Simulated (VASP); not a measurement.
# Relaxed cell of MgCo3C: a test of cutoff and mesh, part 2 of 2

How far does the relaxed cell of MgCo3C depend on cutoff and k mesh? The starting structure is a computed structure from the Materials Project. The first relaxation on each setting starts from this cell expanded by 3 % in volume.

VASP 6.6.1.

Results so far: reference 10.37 Å³ an atom; a cutoff of 400 eV 10.33 Å³ an atom.

### 4. Relaxation with a 5×5×5 mesh

Level of this step: PBEsol, spin-polarised from a ferrimagnetic start; plane waves and PAW (Co, Mg, C) (VASP).

Against step 2 the input has a 5×5×5 mesh. This run starts from the cell of an earlier relaxation, which isn't shown; the restart sets up the plane waves anew.

Input file INCAR:

```
SYSTEM = MgCo3C
PREC = Accurate
ENCUT = 520
EDIFF = 1E-06
NELM = 100
ISMEAR = 1
SIGMA = 0.15
LREAL = .FALSE.
ALGO = Normal
GGA = PS
NBANDS = 27
ISPIN = 2
MAGMOM = 2 -2 2 0 0
LASPH = .TRUE.
LMAXMIX = 4
LORBIT = 11
LWAVE = .FALSE.
LCHARG = .FALSE.
KPAR = 8
IBRION = 2
NSW = 50
ISIF = 3
EDIFFG = -0.006
```

Input file POSCAR:

```
MgCo3C
1.0
    3.7293667662      0.0000000000      0.0000000000
    0.0000000000      3.7292946903      0.0000000000
    0.0000000000      0.0000000000      3.7293667662
Co Mg C
3 1 1
Direct
    0.5000000000      0.5000000000      0.0000000000
    0.5000000000      0.0000000000      0.5000000000
    0.0000000000      0.5000000000      0.5000000000
    0.0000000000      0.0000000000      0.0000000000
    0.5000000000      0.5000000000      0.5000000000
```

Input file KPOINTS:

```
Automatic mesh
0
Gamma
5 5 5
0 0 0
```

Potentials, in the order of the species: Co, Mg and C (PBE family, release 64).

On the command line:

```bash
> mpirun -np 8 vasp_std
```

Output:

```text
[... set-up lines as in an earlier step ...]
 entering main loop
       N       E                     dE             d eps       ncg     rms          rms(c)
DAV:   1     0.217654444146E+03    0.21765E+03   -0.14411E+04  1968   0.146E+03
DAV:   2    -0.225704120895E+02   -0.24022E+03   -0.22214E+03  1950   0.306E+02
DAV:   3    -0.410994398539E+02   -0.18529E+02   -0.17380E+02  2205   0.102E+02
DAV:   4    -0.417287837661E+02   -0.62934E+00   -0.62551E+00  2171   0.184E+01
[...]
DAV:  15    -0.351435977772E+02   -0.57843E-05   -0.61990E-05  2386   0.960E-02    0.246E-02
DAV:  16    -0.351435951260E+02    0.26512E-05   -0.69992E-06  2503   0.329E-02    0.155E-02
DAV:  17    -0.351435958412E+02   -0.71512E-06   -0.24760E-06  1392   0.300E-02
   1 F= -.35143596E+02 E0= -.35144205E+02  d E =-.351436E+02  mag=     1.0550
[...]
reached required accuracy - stopping structural energy minimisation
```

Run time: 11 s. Hardware: 8 MPI ranks of Intel Xeon 6975P-C (Granite Rapids), shared host; peak memory 1.6 GiB; 64 s of CPU time.

From OUTCAR (step 4):

```text
  Total       -0.0201525     -0.0214183     -0.0201525     -0.0000000      0.0000000      0.0000000
  in kB       -0.6225059     -0.6616046     -0.6225059     -0.0000000      0.0000000      0.0000000
  external PRESSURE =      -0.6355388 kB  Pullay stress =       0.0000000 kB

 POSITION                                       TOTAL-FORCE (eV/Angst)
 -----------------------------------------------------------------------------------
      1.86468      1.86465      0.00000         0.000000      0.000000      0.000000
      1.86468      0.00000      1.86468         0.000000      0.000000      0.000000
      0.00000      1.86465      1.86468         0.000000      0.000000      0.000000
      0.00000      0.00000      0.00000         0.000000      0.000000      0.000000
      1.86468      1.86465      1.86468         0.000000      0.000000      0.000000
 -----------------------------------------------------------------------------------
    total drift:                                0.000000      0.000000      0.000000

  FREE ENERGIE OF THE ION-ELECTRON SYSTEM (eV)
  ---------------------------------------------------
  free  energy   TOTEN  =       -35.1435958412 eV

  energy  without entropy=      -35.1454227505  energy(sigma->0) =      -35.14420481

 magnetization (x)
# of ion       s       p       d       tot
------------------------------------------
    1       -0.002  -0.012   0.404   0.390
    2       -0.002  -0.012   0.405   0.391
    3       -0.002  -0.012   0.404   0.390
    4       -0.004  -0.008  -0.003  -0.014
    5       -0.003  -0.029   0.000  -0.032
--------------------------------------------------
tot         -0.014  -0.071   1.211   1.126

[... 1 part as in an earlier step ...]

[... 3 further parts left out ...]
[key lines of the parts left out:]
E-fermi :   8.4903
```

With a 5×5×5 mesh the cell ends at 10.374 Å³ an atom, +0.05 % from the reference.

### 5. Relaxation with a cutoff of 680 eV

Against step 2 the input has ENCUT = 680. This run starts from the cell of an earlier relaxation, which isn't shown; the restart sets up the plane waves anew.

INCAR, as its differences from that of step 4:

```diff
@@ -2,3 +2,3 @@
 PREC = Accurate
-ENCUT = 520
+ENCUT = 680
 EDIFF = 1E-06
```

POSCAR, as its differences from that of step 4:

```diff
@@ -2,5 +2,5 @@
 1.0
-    3.7293667662      0.0000000000      0.0000000000
-    0.0000000000      3.7292946903      0.0000000000
-    0.0000000000      0.0000000000      3.7293667662
+    3.7278640125      0.0000000000      0.0000000000
+    0.0000000000      3.7278410185      0.0000000000
+    0.0000000000      0.0000000000      3.7278640125
 Co Mg C
```

Input file KPOINTS:

```
Automatic mesh
0
Gamma
8 8 8
0 0 0
```

On the command line:

```bash
> mpirun -np 8 vasp_std
```

Output:

```text
[... set-up lines as in an earlier step ...]
 entering main loop
       N       E                     dE             d eps       ncg     rms          rms(c)
DAV:   1     0.243854723817E+03    0.24385E+03   -0.17082E+04  8252   0.178E+03
DAV:   2    -0.197537503056E+02   -0.26361E+03   -0.24411E+03  8121   0.339E+02
DAV:   3    -0.409571433875E+02   -0.21203E+02   -0.19804E+02  9040   0.116E+02
DAV:   4    -0.417302068959E+02   -0.77306E+00   -0.76670E+00  8930   0.209E+01
[...]
DAV:  14    -0.351484800095E+02    0.18049E-04   -0.15804E-04 11188   0.194E-01    0.380E-02
DAV:  15    -0.351484823466E+02   -0.23372E-05   -0.27353E-05  9659   0.665E-02    0.166E-02
DAV:  16    -0.351484827538E+02   -0.40719E-06   -0.25422E-06  6064   0.275E-02
   1 F= -.35148483E+02 E0= -.35151081E+02  d E =-.351485E+02  mag=     1.0151
[...]
reached required accuracy - stopping structural energy minimisation
```

Wall time 23 s (8 MPI ranks); peak memory 3.2 GiB.

Parts of OUTCAR (step 5):

```text
  Total       -0.0070091     -0.0060818     -0.0070091      0.0000000     -0.0000000      0.0000000
  in kB       -0.2167675     -0.1880892     -0.2167675      0.0000000     -0.0000000      0.0000000
  external PRESSURE =      -0.2072081 kB  Pullay stress =       0.0000000 kB

 POSITION                                       TOTAL-FORCE (eV/Angst)
 -----------------------------------------------------------------------------------
      1.86393      1.86392      0.00000         0.000000      0.000000      0.000000
      1.86393      0.00000      1.86393         0.000000      0.000000      0.000000
      0.00000      1.86392      1.86393         0.000000      0.000000      0.000000
      0.00000      0.00000      0.00000         0.000000      0.000000      0.000000
      1.86393      1.86392      1.86393         0.000000      0.000000      0.000000
 -----------------------------------------------------------------------------------
    total drift:                                0.000000     -0.000000     -0.000000

  FREE ENERGIE OF THE ION-ELECTRON SYSTEM (eV)
  ---------------------------------------------------
  free  energy   TOTEN  =       -35.1484827538 eV

  energy  without entropy=      -35.1562783409  energy(sigma->0) =      -35.15108128

 magnetization (x)
# of ion       s       p       d       tot
------------------------------------------
    1       -0.002  -0.011   0.387   0.374
    2       -0.002  -0.010   0.389   0.376
    3       -0.002  -0.011   0.387   0.374
    4       -0.003  -0.007  -0.002  -0.013
    5       -0.003  -0.027   0.000  -0.030
--------------------------------------------------
tot         -0.014  -0.065   1.161   1.082

[... 2 parts as in an earlier step ...]

[... 2 further parts left out ...]
[key lines of the parts left out:]
E-fermi :   8.5152
```

With a cutoff of 680 eV the cell ends at 10.361 Å³ an atom, -0.07 % from the reference.

### 6. Relaxation with a 12×12×12 mesh

Against step 2 the input has a 12×12×12 mesh. This run starts from the cell of an earlier relaxation, which isn't shown; the restart sets up the plane waves anew.

INCAR, as its differences from that of step 5:

```diff
@@ -2,3 +2,3 @@
 PREC = Accurate
-ENCUT = 680
+ENCUT = 520
 EDIFF = 1E-06
```

POSCAR, as its differences from that of step 5:

```diff
@@ -2,5 +2,5 @@
 1.0
-    3.7278640125      0.0000000000      0.0000000000
-    0.0000000000      3.7278410185      0.0000000000
-    0.0000000000      0.0000000000      3.7278640125
+    3.7284041894      0.0000000000      0.0000000000
+    0.0000000000      3.7283759733      0.0000000000
+    0.0000000000      0.0000000000      3.7284041894
 Co Mg C
```

Input file KPOINTS:

```
Automatic mesh
0
Gamma
12 12 12
0 0 0
```

On the command line:

```bash
> mpirun -np 8 vasp_std
```

Output:

```text
[... set-up lines as in an earlier step ...]
 entering main loop
       N       E                     dE             d eps       ncg     rms          rms(c)
DAV:   1     0.217975394872E+03    0.21798E+03   -0.14359E+04 21544   0.145E+03
DAV:   2    -0.225939060275E+02   -0.24057E+03   -0.22222E+03 21237   0.306E+02
DAV:   3    -0.410997972442E+02   -0.18506E+02   -0.17424E+02 23853   0.102E+02
DAV:   4    -0.417309046555E+02   -0.63111E+00   -0.62705E+00 23397   0.184E+01
[...]
DAV:  14    -0.351453710827E+02    0.20469E-04   -0.18672E-04 29788   0.210E-01    0.395E-02
DAV:  15    -0.351453742581E+02   -0.31754E-05   -0.31710E-05 25340   0.711E-02    0.174E-02
DAV:  16    -0.351453746451E+02   -0.38697E-06   -0.28270E-06 17110   0.289E-02
   1 F= -.35145375E+02 E0= -.35147810E+02  d E =-.351454E+02  mag=     1.0488
[...]
reached required accuracy - stopping structural energy minimisation
```

Run time: 40 s. Hardware: 8 MPI ranks; peak memory 4 GiB; 4.2 min of CPU time.

OUTCAR, selected parts (step 6):

```text
  Total        0.0079340      0.0086227      0.0079340      0.0000000      0.0000000     -0.0000000
  in kB        0.2452659      0.2665562      0.2452659      0.0000000      0.0000000     -0.0000000
  external PRESSURE =       0.2523627 kB  Pullay stress =       0.0000000 kB

 POSITION                                       TOTAL-FORCE (eV/Angst)
 -----------------------------------------------------------------------------------
      1.86420      1.86419      0.00000         0.000000      0.000000      0.000000
      1.86420      0.00000      1.86420         0.000000      0.000000      0.000000
      0.00000      1.86419      1.86420         0.000000      0.000000      0.000000
      0.00000      0.00000      0.00000         0.000000      0.000000      0.000000
      1.86420      1.86419      1.86420         0.000000      0.000000      0.000000
 -----------------------------------------------------------------------------------
    total drift:                                0.000000      0.000000      0.000000

  FREE ENERGIE OF THE ION-ELECTRON SYSTEM (eV)
  ---------------------------------------------------
  free  energy   TOTEN  =       -35.1453746451 eV

  energy  without entropy=      -35.1526808353  energy(sigma->0) =      -35.14781004

 magnetization (x)
# of ion       s       p       d       tot
------------------------------------------
    1       -0.002  -0.010   0.397   0.385
    2       -0.002  -0.010   0.399   0.387
    3       -0.002  -0.010   0.397   0.385
    4       -0.003  -0.007  -0.002  -0.012
    5       -0.003  -0.027   0.000  -0.031
--------------------------------------------------
tot         -0.013  -0.065   1.191   1.113

[... 1 part as in an earlier step ...]

[... 3 further parts left out ...]
[key lines of the parts left out:]
E-fermi :   8.5117
```

With a 12×12×12 mesh the cell ends at 10.366 Å³ an atom, -0.02 % from the reference.

### 7. The runs compared

| run | volume (Å³/atom) | change (%) | pressure left (GPa) | core minutes |
| --- | --- | --- | --- | --- |
| reference | 10.368 | - | -0.06 | 9.87 |
| a cutoff of 400 eV | 10.33 | -0.37 | 0.0 | 12.4 |
| a 5×5×5 mesh | 10.374 | 0.05 | -0.06 | 4.61 |
| a cutoff of 680 eV | 10.361 | -0.07 | -0.02 | 14.8 |
| a 12×12×12 mesh | 10.366 | -0.02 | 0.03 | 26.1 |

Core minutes are wall time times ranks, summed over the relaxations behind a row (those for a bulk modulus apart), on shared hosts.

### 8. Summary of results

| Property | Result |
| --- | --- |
| volume of the reference | 10.37 Å³/atom |
| volume against the reference, a cutoff of 400 eV | -0.37 % |
| volume against the reference, a 5×5×5 mesh | +0.05 % |
| volume against the reference, a cutoff of 680 eV | -0.07 % |
| volume against the reference, a 12×12×12 mesh | -0.02 % |

The volume moves most with a cutoff of 400 eV: -0.37 % against the reference (520 eV, 8×8×8 mesh). On finer settings it changes by -0.07 % with a cutoff of 680 eV and -0.02 % with a 12×12×12 mesh. The relaxations stop with up to 0.06 GPa left, which at a bulk modulus of 50 GPa, to name a scale, is 0.13 % of the volume. A cell that shrinks at the lower cutoff is the usual mark of Pulay stress, the error that a plane-wave basis makes when it is kept while the volume changes. Further runs on this material are not shown.

[Lines on the potential files, build, host, timing and source positions are cut from VASP's logs without a mark.]

[Logs are printed without paths, hosts, clocks, repeated set-up lines and the standing remarks that a program may print on its own settings, such as how far it seeks lower states.]

[Hosts, paths, dates, database ids (printed as entryN), source tags and the programs' standing remarks are cut or masked in the printed files.]
